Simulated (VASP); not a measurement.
# Co2Pd (P-3m1) in VASP: a series of runs

Co2Pd is run at these levels: PBEsol; tasks: single point.

Everything below comes from runs of VASP 6.6.1. Logs are shortened: lines on timing, memory, paths and dates and some standing lists are left out, and cuts for length are marked.

## 1. The cell of the first run

The structure is trigonal, space group P-3m1 (No. 164). The conventional cell has a = 2.638 Å, b = 2.638 Å, c = 6.319 Å, α = 90.00°, β = 90.00°, γ = 120.00°. Within 3.5 Å of Pd (site symmetry -3m) lie 6 Pd at 2.64 Å and 6 Co at 2.68 Å. Co (site symmetry 3m) has 9 Co at 2.43 to 2.64 Å and 3 Pd at 2.68 Å within 3.2 Å.

## 2. Single point, PBEsol, collinear spin, ferromagnetic start

INCAR reads:

```
SYSTEM = Co2Pd
ALGO = Normal ; EDIFF = 1E-6
ENCUT = 520 ; GGA = PS
ISIF = 2 ; ISMEAR = -1
ISPIN = 2 ; LASPH = .TRUE.
LCHARG = .FALSE. ; LMAXMIX = 4
LORBIT = 11 ; LREAL = .FALSE.
LWAVE = .FALSE. ; MAGMOM = 0 4 4
NBANDS = 25 ; NELM = 150
NUPDOWN = 8.0 ; PREC = Accurate
SIGMA = 0.05
```

KPOINTS reads:

```
k-points
0
G
  10 10 4
  0 0 0
```

POSCAR reads:

```
Co2Pd
1.0
    2.6379305253      0.0000000000      0.0000000000
   -1.3189652627      2.2845148484      0.0000000000
    0.0000000000      0.0000000000      6.3193440000
Pd Co
1 2
Direct
    0.0000000000      0.0000000000      0.0000000000
    0.6666666667      0.3333333333      0.3497780000
    0.3333333333      0.6666666667      0.6502220000
```

Potentials or basis: VASP PAW PBE potentials, release 64 (Pd, Co).

Command:

```bash
$ cat potpaw_PBE.64/Pd/POTCAR potpaw_PBE.64/Co/POTCAR > POTCAR
$ mpirun -np 1 vasp_std > vasp.out
```

OUTCAR:

```text
SYSTEM = Co2Pd
   EDIFF = 1E-6
   ENCUT = 520
   GGA = PS
   ISIF = 2
   ISMEAR = -1
   ISPIN = 2
   LASPH = .TRUE.
   LORBIT = 11
   LREAL = .FALSE.
   NELM = 150
   NUPDOWN = 8.0
   PREC = Accurate

 ion  position               nearest neighbor table
   1  0.000  0.000  0.000-   2 2.68   3 2.68   2 2.68   3 2.68   2 2.68   3 2.68
   2  0.667  0.333  0.350-   3 2.43   3 2.43   3 2.43   1 2.68   1 2.68   1 2.68
   3  0.333  0.667  0.650-   2 2.43   2 2.43   2 2.43   1 2.68   1 2.68   1 2.68

  LATTYP: Found a hexagonal cell.
 ALAT       =     2.6379305253
 C/A-ratio  =     2.3955687761

  Lattice vectors:

 A1 = (   2.6379305253,   0.0000000000,   0.0000000000)
 A2 = (  -1.3189652627,   2.2845148484,   0.0000000000)
 A3 = (   0.0000000000,   0.0000000000,   6.3193440000)

Analysis of symmetry for initial positions (statically):
=====================================================================
 Subroutine PRICEL returns:
 Original cell was already a primitive cell.

 Routine SETGRP: Setting up the symmetry group for a
 hexagonal supercell.

 Subroutine GETGRP returns: Found 12 space group operations
 (whereof 12 operations were pure point group operations)
 out of a pool of 24 trial point group operations.

The static configuration has the point symmetry D_3d.

Analysis of symmetry for dynamics (positions and initial velocities):
=====================================================================
 Subroutine PRICEL returns:
 Original cell was already a primitive cell.

 Routine SETGRP: Setting up the symmetry group for a
 hexagonal supercell.

 Subroutine GETGRP returns: Found 12 space group operations
 (whereof 12 operations were pure point group operations)
 out of a pool of 24 trial point group operations.

The dynamic configuration has the point symmetry D_3d.

Analysis of structural, dynamic, and magnetic symmetry:
=====================================================================
 Subroutine PRICEL returns:
 Original cell was already a primitive cell.

 Routine SETGRP: Setting up the symmetry group for a
 hexagonal supercell.

 Subroutine GETGRP returns: Found 12 space group operations
 (whereof 12 operations were pure point group operations)
 out of a pool of 24 trial point group operations.

The overall configuration has the point symmetry D_3d.

 Subroutine INISYM returns: Found 12 space group operations
 (whereof 12 operations are pure point group operations),
 and found     1 'primitive' translations

----------------------------------------------------------------------------------------

                                     Primitive cell

  volume of cell :      38.0828

  direct lattice vectors                    reciprocal lattice vectors
     2.637930525  0.000000000  0.000000000     0.379085040  0.218864850  0.000000000
    -1.318965263  2.284514848  0.000000000     0.000000000  0.437729700  0.000000000
     0.000000000  0.000000000  6.319344000     0.000000000  0.000000000  0.158244273

  length of vectors
     2.637930525  2.637930525  6.319344000     0.437729700  0.437729700  0.158244273

  position of ions in fractional coordinates (direct lattice)
     0.000000000  0.000000000  0.000000000
     0.666666667  0.333333333  0.349778000
     0.333333333  0.666666667  0.650222000

  ion indices of the primitive-cell ions
   primitive index   ion index
                 1           1
                 2           2
                 3           3

----------------------------------------------------------------------------------------

 KPOINTS: k-points

Automatic generation of k-mesh.
 Grid dimensions read from file:
 generate k-points for:   10   10    4

 Generating k-lattice:

  Cartesian coordinates                     Fractional coordinates (reciprocal lattice)
     0.037908504  0.021886485  0.000000000     0.100000000  0.000000000  0.000000000
     0.000000000  0.043772970  0.000000000     0.000000000  0.100000000  0.000000000
     0.000000000  0.000000000  0.039561068     0.000000000  0.000000000  0.250000000

  Length of vectors
     0.043772970  0.043772970  0.039561068

  Shift w.r.t. Gamma in fractional coordinates (k-lattice)
     0.000000000  0.000000000  0.000000000

 Subroutine IBZKPT returns following result:
 ===========================================

 Found     50 irreducible k-points:

 Following reciprocal coordinates:
            Coordinates               Weight
  0.000000  0.000000  0.000000      1.000000
  0.100000  0.000000  0.000000      6.000000
  0.200000  0.000000  0.000000      6.000000
  0.300000  0.000000  0.000000      6.000000
  0.400000  0.000000  0.000000      6.000000
  0.500000  0.000000  0.000000      3.000000
[... 16 lines left out ...]
  0.000000  0.400000  0.250000      6.000000
  0.500000  0.000000  0.250000      6.000000
 [... further k-points ...]
   k-points           NKPTS =     50   k-points in BZ     NKDIM =     50   number of bands    NBANDS=     25
   number of dos      NEDOS =    301   number of ions     NIONS =      3
   total plane-waves  NPLWV =  19200
   dimension x,y,z NGX =    20 NGY =   20 NGZ =   48
   dimension x,y,z NGXF=    40 NGYF=   40 NGZF=   96
   ions per type =               1   2
   NGX,Y,Z   is equivalent  to a cutoff of  12.60, 12.60, 12.63 a.u.
   NGXF,Y,Z  is equivalent  to a cutoff of  25.21, 25.21, 25.26 a.u.
 SYSTEM =  Co2Pd
   PREC   = accura    normal or accurate (medium, high low for compatibility)
   ISTART =      0    job   : 0-new  1-cont  2-samecut
   ICHARG =      2    charge: 1-file 2-atom 10-const
   ISPIN  =      2    spin polarized calculation?
   LNONCOLLINEAR =      F non collinear calculations
   LSORBIT =      F    spin-orbit coupling
   LASPH  =      T    aspherical Exc in radial PAW
   ENCUT  =  520.0 eV  38.22 Ry    6.18 a.u.   4.90  4.90 11.75*2*pi/ulx,y,z
   NELM   =    150;   NELMIN=  2; NELMDL= -5     # of ELM steps
   EDIFF  = 0.1E-05   stopping-criterion for ELM
   LREAL  =      F    real-space projection
   EDIFFG = 0.1E-04   stopping-criterion for IOM
   NSW    =      0    number of steps for IOM
   IBRION =     -1    ionic relax: 0-MD 1-quasi-New 2-CG
   NFREE  =      0    steps in history (QN), initial steepest desc. (CG)
   ISIF   =      2    stress and relaxation
   ISYM   =      2    0-nonsym 1-usesym 2-fastsym
   POTIM  = 0.5000    time-step for ionic-motion
   TEBEG  =    0.0;   TEEND  =   0.0 temperature during run
   PSTRESS=    0.0 pullay stress
   NELECT =      28.0000    total number of electrons
   NUPDOWN=       8.0000    fix difference up-down
   EMIN   =  10.00;   EMAX   =-10.00  energy-range for DOS
   EFERMI =   0.00;   METHOD = LEGACY
   ISMEAR =    -1;   SIGMA  =   0.05  broadening in eV -4-tet -1-fermi 0-gaus
   EFERMI_NEDOS =   21; number of points for ismear=-14 and -15
   IALGO  =     38    algorithm
   IMIX   =      4    mixing-type and parameters
     AMIX     =   0.40;   BMIX     =  1.00
     AMIX_MAG =   1.60;   BMIX_MAG =  1.00
  volume/ion in A,a.u.               =      12.69        85.67
  Fermi-wavevector in a.u.,A,eV,Ry     =   1.477580  2.792222 29.704828  2.183243
  Thomas-Fermi vector in A             =   2.591967
   LORBIT       =     11    0 simple, 1 ext, 2 COOP (PROOUT), +10 PAW based schemes
   GGA     = PS    functional components
   LHFCALC =     F    Hartree Fock is set to
   AEXX    =    0.0000 exact exchange contribution
   IVDW    =     0    specifies the selected vdW correction
   LEPSILON=     F    determine dielectric tensor
   LRPA    =     F    only Hartree local field effects (RPA)
 spin polarized calculation
  energy-cutoff  :      520.00
  volume of cell :       38.08
 maximum number of plane-waves:      1043
   NGX =  9   NGY =  9   NGZ = 23

 number of electron      27.9999999 magnetization       8.0000000

 Free energy of the ion-electron system (eV)
  ---------------------------------------------------
  ext. energy  EPLUGINS =         0.00000000
  ---------------------------------------------------
  free energy    TOTEN  =       -15.20375995 eV

  energy without entropy =      -15.16506129  energy(sigma->0) =      -15.18441062

 E-fermi :   8.6352     XC(G=0): -13.2947

 val. band max:       14.8803265658   @ k =   0.5000   0.0000   0.2500
 cond. band min:       8.6386548653   @ k =   0.4000   0.2000   0.0000
 fundamental gap:     -6.2416717005
 Fermi energy:        14.8989930794

 spin component 1

 k-point     1 :       0.0000    0.0000    0.0000
  band No.  band energies     occupation
      1       0.7339      1.00000
      2       3.1368      1.00000
      3       3.5293      1.00000
      4       5.4282      1.00000
      5       5.4282      1.00000
      6       5.4585      1.00000
[... 17 lines left out ...]
     24      31.1664      0.00000
     25      31.2405      0.00000
[... 621 lines left out ...]
      3       3.9570      1.00000
      4       4.1268      1.00000
      5       4.6556      1.00000
      6       5.4076      1.00000
[... 17 lines left out ...]
     24      23.0272      0.00000
     25      25.7033      0.00000

 [... further k-points ...]

 spin component 2

 k-point     1 :       0.0000    0.0000    0.0000
  band No.  band energies     occupation
      1       1.7668      1.00000
      2       4.0708      1.00000
      3       5.2578      1.00000
      4       6.7246      1.00000
      5       6.7246      1.00000
      6       7.1814      1.00000
[... 17 lines left out ...]
     24      32.5207      0.00000
     25      32.5315      0.00000
[... 621 lines left out ...]
      3       5.8737      1.00000
      4       6.3753      1.00000
      5       6.7937      1.00000
      6       7.4311      1.00000
[... 17 lines left out ...]
     24      24.2285      0.00000
     25      26.8570      0.00000

 [... further k-points ...]
[... 5 lines left out ...]
  --------------------------------------------------------------------------------------
  -------------------------------------------------------------------------------------
  Total        5.7184711      5.7184711      3.6945295     -0.0000000      0.0000000      0.0000000
  in kB      240.5809157    240.5809157    155.4319838     -0.0000000      0.0000000      0.0000000
  external PRESSURE =     212.1979384 kB  Pullay stress =       0.0000000 kB

 VOLUME and BASIS-vectors are now :
 -----------------------------------------------------------------------------
  energy-cutoff  :      520.00
  volume of cell :       38.08
      direct lattice vectors                 reciprocal lattice vectors
     2.637930525  0.000000000  0.000000000     0.379085040  0.218864850  0.000000000
    -1.318965263  2.284514848  0.000000000     0.000000000  0.437729700  0.000000000
     0.000000000  0.000000000  6.319344000     0.000000000  0.000000000  0.158244273

 POSITION                                       TOTAL-FORCE (eV/Angst)
 -----------------------------------------------------------------------------------
      0.00000      0.00000      0.00000         0.000000      0.000000      0.000000
      1.31897      0.76150      2.21037         0.000000     -0.000000     -0.676887
     -0.00000      1.52301      4.10898        -0.000000      0.000000      0.676887
 -----------------------------------------------------------------------------------
    total drift:                                0.000000     -0.000000     -0.000000

  FREE ENERGIE OF THE ION-ELECTRON SYSTEM (eV)
  ---------------------------------------------------
  free  energy   TOTEN  =       -15.2037599520 eV

  energy  without entropy=      -15.1650612860  energy(sigma->0) =      -15.18441062

 total charge

# of ion       s       p       d       tot
------------------------------------------
    1        0.577   0.755   8.250   9.582
    2        0.504   0.603   6.893   8.000
    3        0.504   0.603   6.893   8.000
--------------------------------------------------
tot          1.586   1.961  22.035  25.582

 magnetization (x)

# of ion       s       p       d       tot
------------------------------------------
    1        0.066   0.266   1.205   1.537
    2        0.084   0.231   2.685   2.999
    3        0.084   0.231   2.685   2.999
--------------------------------------------------
tot          0.233   0.728   6.575   7.536
```

Run time: 2.6 min. Hardware: 1 thread of Intel Xeon 8259CL, shared host; peak memory 0.22 GiB.

Results:

- Free energy: -15.2038 eV
- Pressure: 21.2 GPa
- Largest force: 0.677 eV/Å
- Net moment: 8.00 μB per cell
- Site moments: Pd +1.54; Co +3.00 μB
- Valence electrons inside the program's atomic spheres: Pd 9.58; Co 8.00

Forces in eV/Å, atoms in the order of the input:
```
Pd   0.000  0.000  0.000
Co   0.000  0.000 -0.677
Co   0.000  0.000  0.677
```

Caveat: the stress differs along the axes, from 16 to 24 GPa; the PAW data sets were made with another functional, which shifts forces and pressure a little; the total moment is fixed, so each spin has its own Fermi level and the state may be an excited one.

## 3. Single point, PBEsol, collinear spin, ferromagnetic start

This run uses another cell than the first one, of 12.95 Å³/atom.

INCAR reads:

```
ALGO = Normal
EDIFF = 1E-7
ENCUT = 520
GGA = PS
ISIF = 2
ISMEAR = -1
ISPIN = 2
LASPH = T
LCHARG = F
LMAXMIX = 4
LORBIT = 11
LREAL = F
LWAVE = F
MAGMOM = 0 2 2
NBANDS = 25
NELM = 150
PREC = Accurate
SIGMA = 0.05
```

KPOINTS reads:

```
k-points
0
Gamma
  12 12 4
```

POSCAR reads:

```
Co2Pd
1.0
    2.6554007730      0.0000000000      0.0000000000
   -1.3277003866      2.2996445267      0.0000000000
    0.0000000000      0.0000000000      6.3611951799
Pd Co
1 2
Direct
    0.0000000000      0.0000000000      0.0000000000
    0.6666666667      0.3333333333      0.3497780000
    0.3333333333      0.6666666667      0.6502220000
```

Potentials or basis: VASP PAW PBE potentials, release 64 (Pd, Co).

Command:

```bash
$ cat potpaw_PBE.64/Pd/POTCAR potpaw_PBE.64/Co/POTCAR > POTCAR
$ mpirun -np 1 vasp_std > vasp.out
```

Wall time 2.4 min (1 thread of Intel Xeon Platinum 8488C (Sapphire Rapids), shared host); peak memory 0.24 GiB.

Results (log left out):

```yaml
Free_energy: -21.0629 eV
Pressure: -13.9 GPa
Largest_force: 0.090 eV/Å
Net_moment: 3.81 μB per cell
Site_moments: Pd +0.21; Co +1.82 μB
Valence_electrons_inside_the_program's_atomic_spheres: Pd 9.57; Co 8.05
```

Forces on the atoms (eV/Å):
```
Pd   0.000  0.000  0.000
Co   0.000  0.000  0.090
Co   0.000  0.000 -0.090
```

Stress tensor (GPa, compression positive):
```
-14.11   0.00   0.00
  0.00 -14.11   0.00
  0.00   0.00 -13.54
```

Levels at points of the mesh, in eV from the Fermi level:
Spin up:
```
           k point  band 13  band 14  band 15  band 16  band 17  band 18  band 19  band 20
(0.00, 0.00, 0.00)    -1.70    -1.70    -1.21    -1.21    -1.08    -1.08    10.42    10.79
(0.50, 0.00, 0.00)    -0.66    -0.66    -0.01     1.56     1.88     2.58     6.23     7.31
(0.00, 0.00, 0.50)    -1.78    -1.62    -1.62    -0.71    -0.71     0.31     6.08    16.23
(0.50, 0.00, 0.50)    -0.97    -0.83    -0.06    -0.02     2.29     2.69     5.87     9.48
```
Spin down:
| k point | band 10 | band 11 | band 12 | band 13 | band 14 | band 15 |
| --- | --- | --- | --- | --- | --- | --- |
| (0.00, 0.00, 0.00) | -0.84 | -0.84 | -0.49 | -0.41 | -0.41 | 0.28 |
| (0.50, 0.00, 0.00) | -0.70 | 0.16 | 0.89 | 0.91 | 0.96 | 1.10 |
| (0.00, 0.00, 0.50) | -0.85 | -0.81 | -0.65 | -0.65 | 0.21 | 0.21 |
| (0.50, 0.00, 0.50) | -0.37 | 0.12 | 0.17 | 0.62 | 0.78 | 0.89 |

Caveat: the cell stands under tension; the PAW data sets were made with another functional, which shifts forces and pressure a little.

## 4. Single point, PBEsol, collinear spin, ferromagnetic start

This run uses another cell than the first one, of 13.20 Å³/atom.

INCAR reads:

```
SYSTEM = Co2Pd
PREC = Accurate
ENCUT = 520
EDIFF = 1E-6
ISMEAR = -1
SIGMA = 0.05
LREAL = .False.
LASPH = .True.
NELM = 150
ALGO = Normal
ISIF = 2
LWAVE = .False.
LCHARG = .False.
ISPIN = 2
MAGMOM = 0 2 2
LORBIT = 11
LMAXMIX = 4
GGA = PS
NBANDS = 25
```

KPOINTS reads:

```
Automatic mesh
0
Gamma
  12 12 4
  0 0 0
```

POSCAR reads:

```
Co2Pd
1.0
    2.6726441183      0.0000000000      0.0000000000
   -1.3363220592      2.3145777018      0.0000000000
    0.0000000000      0.0000000000      6.4025027996
Pd Co
1 2
Direct
    0.0000000000      0.0000000000      0.0000000000
    0.6666666667      0.3333333333      0.3497780000
    0.3333333333      0.6666666667      0.6502220000
```

Command:

```bash
$ cat potpaw_PBE.64/Pd/POTCAR potpaw_PBE.64/Co/POTCAR > POTCAR
$ mpirun -np 1 vasp_std > vasp.out
```

Wall time 2.3 min (1 thread of Intel Xeon Platinum 8488C (Sapphire Rapids), shared host); peak memory 0.24 GiB.

The run converged. Its results:

| Quantity | Value |
| --- | --- |
| Free energy | -20.9905 eV |
| Pressure | -16.6 GPa |
| Largest force | 0.119 eV/Å |
| Net moment | 3.84 μB per cell |
| Site moments | Pd +0.22; Co +1.83 μB |
| Valence electrons inside the program's atomic spheres | Pd 9.53; Co 8.02 |

Forces on the atoms (eV/Å):
```
Pd   0.000  0.000  0.000
Co   0.000  0.000  0.119
Co   0.000  0.000 -0.119
```

Stress tensor (GPa, compression positive):
```
-16.77   0.00   0.00
  0.00 -16.77   0.00
  0.00   0.00 -16.31
```

Levels at points of the mesh, in eV from the Fermi level:
Spin up:
| k point | band 14 | band 15 | band 16 | band 17 | band 18 | band 19 |
| --- | --- | --- | --- | --- | --- | --- |
| (0.00, 0.00, 0.00) | -1.71 | -1.23 | -1.23 | -1.07 | -1.07 | 10.26 |
| (0.50, 0.00, 0.00) | -0.69 | -0.03 | 1.52 | 1.83 | 2.56 | 6.10 |
| (0.00, 0.00, 0.50) | -1.60 | -1.60 | -0.73 | -0.73 | 0.33 | 5.93 |
| (0.50, 0.00, 0.50) | -0.86 | -0.04 | -0.03 | 2.24 | 2.63 | 5.73 |
Spin down:
```csv
k point,band 8,band 9,band 10,band 11,band 12,band 13,band 14,band 15,band 16,band 17
"(0.00, 0.00, 0.00)",-1.46,-1.30,-0.81,-0.81,-0.47,-0.40,-0.40,0.28,0.28,0.73
"(0.50, 0.00, 0.00)",-1.30,-0.76,-0.67,0.15,0.87,0.89,0.93,1.07,2.35,2.49
"(0.00, 0.00, 0.50)",-1.33,-0.82,-0.82,-0.78,-0.63,-0.63,0.22,0.22,0.40,0.91
"(0.50, 0.00, 0.50)",-0.60,-0.46,-0.35,0.15,0.17,0.61,0.76,0.88,1.00,3.07
```

Caveat: the cell stands under tension; the PAW data sets were made with another functional, which shifts forces and pressure a little.

(Continued in part 2 of 2.)
